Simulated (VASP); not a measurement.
# NaGaSi2O6 (C2/c) in VASP: electric field gradients with r2SCAN

Aim: the electric field gradients of NaGaSi2O6 with r2SCAN.

Program: VASP 6.6.1. These are calculated values, not measurements. Logs are shortened: lines on timing, memory, paths and dates and some standing lists are left out, and cuts for length are marked.

### 1 The cell of the first run

It takes space group C2/c (No. 15, monoclinic). Conventional cell: a = 9.720 Å, b = 8.825 Å, c = 5.344 Å, α = 90.00°, β = 107.95°, γ = 90.00°. Na (site symmetry 2) has 12 O at 2.41 to 3.65 Å and 6 Si at 3.05 to 3.40 Å and 3 Ga at 3.20 to 3.52 Å within 3.7 Å. Ga (site symmetry 2) has 6 O at 1.94 to 2.12 Å within 2.6 Å. Within 2.1 Å of Si (site symmetry 1) lie 4 O at 1.61 to 1.66 Å. Within 2.2 Å of O (site symmetry 1) lie 2 Si at 1.65 to 1.66 Å. Within 2.1 Å of O (site symmetry 1) lie 1 Si at 1.61 Å and 1 Ga at 1.94 Å. Within 2.2 Å of O (site symmetry 1) lie 1 Si at 1.66 Å and 2 Ga at 2.01 to 2.12 Å.

### 2 Electric field gradients, r2SCAN

POSCAR

```
NaGaSi2O6
1.0
    4.8598100000     -4.4123190000      0.0000000000
    4.8598100000      4.4123190000      0.0000000000
   -1.6470390000      0.0000000000      5.0840860000
Na Ga Si O
2 2 4 12
Direct
    0.2990890000      0.7009110000      0.2500000000
    0.7009110000      0.2990890000      0.7500000000
    0.9000360000      0.0999640000      0.2500000000
    0.0999640000      0.9000360000      0.7500000000
    0.1998960000      0.3813160000      0.7307760000
    0.8001040000      0.6186840000      0.2692240000
    0.6186840000      0.8001040000      0.7692240000
    0.3813160000      0.1998960000      0.2307760000
    0.6400580000      0.6571060000      0.9922700000
    0.3428940000      0.3599420000      0.5077300000
    0.3599420000      0.3428940000      0.0077300000
    0.6571060000      0.6400580000      0.4922700000
    0.3835260000      0.8982800000      0.6984280000
    0.1017200000      0.6164740000      0.8015720000
    0.6164740000      0.1017200000      0.3015720000
    0.8982800000      0.3835260000      0.1984280000
    0.9663890000      0.8096050000      0.3671190000
    0.1903950000      0.0336110000      0.1328810000
    0.0336110000      0.1903950000      0.6328810000
    0.8096050000      0.9663890000      0.8671190000
```

INCAR.step1

```
PREC = Accurate
ENCUT = 520
ISMEAR = -1
SIGMA = 0.02
LREAL = Auto
LASPH = T
NELM = 100
NBANDS = 80
GGA = PE
ALGO = Normal
EDIFF = 1E-4
LWAVE = T
LCHARG = F
```

INCAR.step2

```
PREC = Accurate
ENCUT = 520
EDIFF = 1E-8
ISMEAR = -1
SIGMA = 0.02
LREAL = Auto
LASPH = T
NELM = 100
ALGO = Normal
ISIF = 2
LWAVE = F
LCHARG = F
METAGGA = R2SCAN
LMIXTAU = T
LEFG = T
NBANDS = 80
ISTART = 1
```

KPOINTS

```
Automatic mesh
0
Gamma
  3 3 4
```

Potentials or basis: VASP PAW PBE potentials, release 64 (Na_pv, Ga_d, Si, O).

Launch:

```console
$ cat potpaw_PBE.64/Na_pv/POTCAR potpaw_PBE.64/Ga_d/POTCAR potpaw_PBE.64/Si/POTCAR potpaw_PBE.64/O/POTCAR > POTCAR
$ cp INCAR.step1 INCAR
$ mpirun -np 1 vasp_std > vasp.out
$ cp INCAR.step2 INCAR
$ mpirun -np 1 vasp_std > vasp.out
```

OUTCAR:

```text
PREC = Accurate
   ENCUT = 520
   EDIFF = 1E-8
   ISMEAR = -1
   LREAL = Auto
   LASPH = T
   NELM = 100
   ISIF = 2
   METAGGA = R2SCAN
   ISTART = 1

 ion  position               nearest neighbor table
   1  0.299  0.701  0.250-
   2  0.701  0.299  0.750-
   3  0.900  0.100  0.250-  15 1.94  16 1.94  19 2.01  20 2.01  17 2.12  18 2.12
   4  0.100  0.900  0.750-  13 1.94  14 1.94  17 2.01  18 2.01  19 2.12  20 2.12
   5  0.200  0.381  0.731-  14 1.61  10 1.65  19 1.66  11 1.66   8 3.12   8 3.12
   6  0.800  0.619  0.269-  16 1.61  12 1.65  17 1.66   9 1.66   7 3.12   7 3.12
   7  0.619  0.800  0.769-  13 1.61   9 1.65  20 1.66  12 1.66   6 3.12   6 3.12
   8  0.381  0.200  0.231-  15 1.61  11 1.65  18 1.66  10 1.66   5 3.12   5 3.12
   9  0.640  0.657  0.992-   7 1.65   6 1.66
  10  0.343  0.360  0.508-   5 1.65   8 1.66
  11  0.360  0.343  0.008-   8 1.65   5 1.66
  12  0.657  0.640  0.492-   6 1.65   7 1.66
  13  0.384  0.898  0.698-   7 1.61   4 1.94
  14  0.102  0.616  0.802-   5 1.61   4 1.94
  15  0.616  0.102  0.302-   8 1.61   3 1.94
  16  0.898  0.384  0.198-   6 1.61   3 1.94
  17  0.966  0.810  0.367-   6 1.66   4 2.01   3 2.12
  18  0.190  0.034  0.133-   8 1.66   4 2.01   3 2.12
  19  0.034  0.190  0.633-   5 1.66   3 2.01   4 2.12
  20  0.810  0.966  0.867-   7 1.66   3 2.01   4 2.12

  LATTYP: Found a base centered monoclinic cell.
 ALAT       =     9.7196200000
 B/A-ratio  =     0.9079200627
 C/A-ratio  =     0.5498381806
 COS(beta)  =    -0.3081908233

  Lattice vectors:

 A1 = (   4.8598100000,  -4.4123190000,   0.0000000000)
 A2 = (   4.8598100000,   4.4123190000,   0.0000000000)
 A3 = (  -1.6470390000,   0.0000000000,   5.0840860000)

Analysis of symmetry for initial positions (statically):
=====================================================================
 Subroutine PRICEL returns:
 Original cell was already a primitive cell.

 Routine SETGRP: Setting up the symmetry group for a
 base centered monoclinic supercell.

 Subroutine GETGRP returns: Found  4 space group operations
 (whereof  2 operations were pure point group operations)
 out of a pool of  4 trial point group operations.

The static configuration has the point symmetry S_2 .
 The point group associated with its full space group is C_2h.

Analysis of symmetry for dynamics (positions and initial velocities):
=====================================================================
 Subroutine PRICEL returns:
 Original cell was already a primitive cell.

 Routine SETGRP: Setting up the symmetry group for a
 base centered monoclinic supercell.

 Subroutine GETGRP returns: Found  4 space group operations
 (whereof  2 operations were pure point group operations)
 out of a pool of  4 trial point group operations.

The dynamic configuration has the point symmetry S_2 .
 The point group associated with its full space group is C_2h.

 Subroutine INISYM returns: Found  4 space group operations
 (whereof  2 operations are pure point group operations),
 and found     1 'primitive' translations

----------------------------------------------------------------------------------------

                                     Primitive cell

  volume of cell :     218.0364

  direct lattice vectors                    reciprocal lattice vectors
     4.859810000 -4.412319000  0.000000000     0.102884681 -0.113319096  0.033330491
     4.859810000  4.412319000  0.000000000     0.102884681  0.113319096  0.033330491
    -1.647039000  0.000000000  5.084086000     0.000000000  0.000000000  0.196692188

  length of vectors
     6.564016468  6.564016468  5.344218177     0.156644172  0.156644172  0.196692188

  position of ions in fractional coordinates (direct lattice)
     0.299089000  0.700911000  0.250000000
     0.700911000  0.299089000  0.750000000
[... 104 lines left out ...]
   EDIFFG = 0.1E-06   stopping-criterion for IOM
   NSW    =      0    number of steps for IOM
   IBRION =     -1    ionic relax: 0-MD 1-quasi-New 2-CG
   NFREE  =      0    steps in history (QN), initial steepest desc. (CG)
   ISIF   =      2    stress and relaxation
   ISYM   =      2    0-nonsym 1-usesym 2-fastsym
   POTIM  = 0.5000    time-step for ionic-motion
   TEBEG  =    0.0;   TEEND  =   0.0 temperature during run
   PSTRESS=    0.0 pullay stress
   NELECT =     128.0000    total number of electrons
   NUPDOWN=      -1.0000    fix difference up-down
   EMIN   =  10.00;   EMAX   =-10.00  energy-range for DOS
   EFERMI =   0.00;   METHOD = LEGACY
   ISMEAR =    -1;   SIGMA  =   0.02  broadening in eV -4-tet -1-fermi 0-gaus
   EFERMI_NEDOS =   21; number of points for ismear=-14 and -15
   IALGO  =     38    algorithm
   IMIX   =      4    mixing-type and parameters
     AMIX     =   0.40;   BMIX     =  1.00
     AMIX_MAG =   1.60;   BMIX_MAG =  1.00
  volume/ion in A,a.u.               =      10.90        73.57
  Fermi-wavevector in a.u.,A,eV,Ry     =   1.370782  2.590403 25.565944  1.879044
  Thomas-Fermi vector in A             =   2.496538
   LORBIT       =      0    0 simple, 1 ext, 2 COOP (PROOUT), +10 PAW based schemes
   METAGGA = R2SCAN    functional components
   LHFCALC =     F    Hartree Fock is set to
   AEXX    =    0.0000 exact exchange contribution
   IVDW    =     0    specifies the selected vdW correction
   LEPSILON=     F    determine dielectric tensor
   LRPA    =     F    only Hartree local field effects (RPA)
 non-spin polarized calculation
  energy-cutoff  :      520.00
  volume of cell :      218.04
 maximum number of plane-waves:      5888
 NGX is ok and might be reduce to    50
   NGX = 25   NGY = 25   NGZ = 19

 number of electron     128.0000047 magnetization

 Free energy of the ion-electron system (eV)
  ---------------------------------------------------
  ext. energy  EPLUGINS =         0.00000000
  ---------------------------------------------------
  free energy    TOTEN  =      -190.70890256 eV

  energy without entropy =     -190.70890256  energy(sigma->0) =     -190.70890256

 E-fermi :   2.7231     XC(G=0): -11.1349

 val. band max:        2.2913984102   @ k =  -0.3333   0.3333   0.0000
 cond. band min:       7.2166653753   @ k =   0.0000   0.0000   0.0000
 fundamental gap:      4.9252669652
 Fermi energy:         2.7231374231

 k-point     1 :       0.0000    0.0000    0.0000
  band No.  band energies     occupation
      1     -18.9007      2.00000
      2     -18.8949      2.00000
      3     -18.8888      2.00000
      4     -18.8828      2.00000
      5     -18.8810      2.00000
      6     -18.8638      2.00000
[... 1095 lines left out ...]
     75      13.5224      0.00000
     76      13.5224      0.00000
 [bands above 76 left out]

------------------------ aborting loop because EDIFF is reached ----------------------------------------

  FORCE on cell =-STRESS in cart. coord.  units (eV):
  Direction    XX          YY          ZZ          XY          YZ          ZX
  --------------------------------------------------------------------------------------
  -------------------------------------------------------------------------------------
  Total       -8.7174633     -8.5833362     -8.7647979      0.0000000      0.0000000     -0.0359844
  in kB      -64.0577429    -63.0721491    -64.4055677      0.0000000      0.0000000     -0.2644207
  external PRESSURE =     -63.8451532 kB  Pullay stress =       0.0000000 kB

 VOLUME and BASIS-vectors are now :
 -----------------------------------------------------------------------------
  energy-cutoff  :      520.00
  volume of cell :      218.04
      direct lattice vectors                 reciprocal lattice vectors
     4.859810000 -4.412319000  0.000000000     0.102884681 -0.113319096  0.033330491
     4.859810000  4.412319000  0.000000000     0.102884681  0.113319096  0.033330491
    -1.647039000  0.000000000  5.084086000     0.000000000  0.000000000  0.196692188

 POSITION                                       TOTAL-FORCE (eV/Angst)
 -----------------------------------------------------------------------------------
      4.44805      1.77297      1.27102        -0.000000      0.005759      0.000000
      3.62453     -1.77297      3.81306        -0.000000     -0.005759      0.000000
      4.44805     -3.53017      1.27102        -0.000000     -0.005418      0.000000
      3.62453      3.53017      3.81306        -0.000000      0.005418      0.000000
      1.62096      0.80048      3.71533         0.013166     -0.014085      0.061527
      6.45162     -0.80048      1.36876        -0.013166      0.014085     -0.061527
[... 12 lines left out ...]
      0.04625      0.69178      3.21762         0.254779     -0.061474     -0.020910
      7.20281      0.69178      4.40851        -0.254779     -0.061474      0.020910
 -----------------------------------------------------------------------------------
    total drift:                                0.000000      0.000000     -0.000000

  FREE ENERGIE OF THE ION-ELECTRON SYSTEM (eV)
  ---------------------------------------------------
  free  energy   TOTEN  =      -190.7089025640 eV

  energy  without entropy=     -190.7089025639  energy(sigma->0) =     -190.70890256

 Electric field gradients (V/A^2)
---------------------------------------------------------------------
 ion       V_xx      V_yy      V_zz      V_xy      V_xz      V_yz
---------------------------------------------------------------------
   1      10.656    -5.596    -5.059     0.000    -6.461    -0.000
   2      10.656    -5.596    -5.059    -0.000    -6.461     0.000
   3      -4.080     8.527    -4.448    -0.000    -8.391     0.000
   4      -4.080     8.527    -4.448     0.000    -8.391     0.000
   5      -1.924    -8.691    10.614   -20.780    -6.525   -13.554
   6      -1.924    -8.691    10.614   -20.780    -6.525   -13.554
[... 12 lines left out ...]
  19      29.046   -39.103    10.056    34.326    29.402   -20.562
  20      29.046   -39.103    10.056   -34.326    29.402    20.562
---------------------------------------------------------------------

 Electric field gradients after diagonalization (V/A^2)
 (convention: |V_zz| > |V_xx| > |V_yy|)
----------------------------------------------------------------------
 ion       V_xx      V_yy      V_zz     asymmetry (V_yy - V_xx)/ V_zz
----------------------------------------------------------------------
   1      -7.374    -5.596    12.971       0.137
   2      -7.374    -5.596    12.971       0.137
   3       8.527     4.130   -12.657       0.347
   4       8.527     4.130   -12.657       0.347
   5      19.316    12.118   -31.434       0.229
   6      19.316    12.118   -31.434       0.229
[... 12 lines left out ...]
  19      53.844    12.169   -66.013       0.631
  20      53.844    12.169   -66.013       0.631
----------------------------------------------------------------------

           NMR quadrupolar parameters

 Cq : quadrupolar parameter    Cq=e*Q*V_zz/h
 eta: asymmetry parameters     (V_yy - V_xx)/ V_zz
 Q  : nuclear electric quadrupole moment in mb (millibarn)
----------------------------------------------------------------------
 ion       Cq(MHz)       eta       Q (mb)
----------------------------------------------------------------------
   1       0.031       0.137       1.000
   2       0.031       0.137       1.000
   3      -0.031       0.347       1.000
   4      -0.031       0.347       1.000
   5      -0.076       0.229       1.000
   6      -0.076       0.229       1.000
[... 12 lines left out ...]
  19      -0.160       0.631       1.000
  20      -0.160       0.631       1.000
----------------------------------------------------------------------
```

Wall time 25 min (1 thread of Intel Xeon Platinum 8259CL at 2.50GHz (Skylake/Cascade Lake), shared host); peak memory 0.42 GiB.

What came out:

```
Free energy                             : -190.7089 eV
Pressure                                : -6.4 GPa
Largest force                           : 0.263 eV/Å
Band gap on the k mesh                  : 4.93 eV (least direct gap 4.98 eV)
Largest electric field gradient by atom : Na +13.0; Ga -12.7; Si -31.4; O +87.5, +84.6, -66.0 (each value once) V/Å²
```

Forces on the atoms (eV/Å):
```
Na   0.000  0.006  0.000
Na   0.000 -0.006  0.000
Ga   0.000 -0.005  0.000
Ga   0.000  0.005  0.000
Si   0.013 -0.014  0.062
Si  -0.013  0.014 -0.062
Si  -0.013 -0.014 -0.062
Si   0.013  0.014  0.062
O    0.254 -0.022  0.030
O   -0.254 -0.022 -0.030
O   -0.254  0.022 -0.030
O    0.254  0.022  0.030
O   -0.042 -0.215  0.108
O    0.042 -0.215 -0.108
O    0.042  0.215 -0.108
O   -0.042  0.215  0.108
O   -0.255  0.061  0.021
O    0.255  0.061 -0.021
O    0.255 -0.061 -0.021
O   -0.255 -0.061  0.021
```

Electric field gradients, principal values (V/Å²):
```csv
atom,least,middle,greatest (by size)
1 Na,-5.596,-7.374,12.971
2 Na,-5.596,-7.374,12.971
3 Ga,4.130,8.527,-12.657
4 Ga,4.130,8.527,-12.657
5 Si,12.118,19.316,-31.434
6 Si,12.118,19.316,-31.434
7 Si,12.118,19.316,-31.434
8 Si,12.118,19.316,-31.434
9 O,-35.702,-51.807,87.509
10 O,-35.702,-51.807,87.509
11 O,-35.702,-51.807,87.509
12 O,-35.702,-51.807,87.509
13 O,-36.401,-48.242,84.643
14 O,-36.401,-48.242,84.643
15 O,-36.401,-48.242,84.643
16 O,-36.401,-48.242,84.643
17 O,12.169,53.844,-66.013
18 O,12.169,53.844,-66.013
19 O,12.169,53.844,-66.013
20 O,12.169,53.844,-66.013
```

Caveat: the cell stands under tension; without QUAD_EFG the Cq values of the log hold for a quadrupole moment of 1 mb, not for the nuclei; the PAW data sets were made with another functional, which shifts forces and pressure a little. A k mesh can miss the band edges.
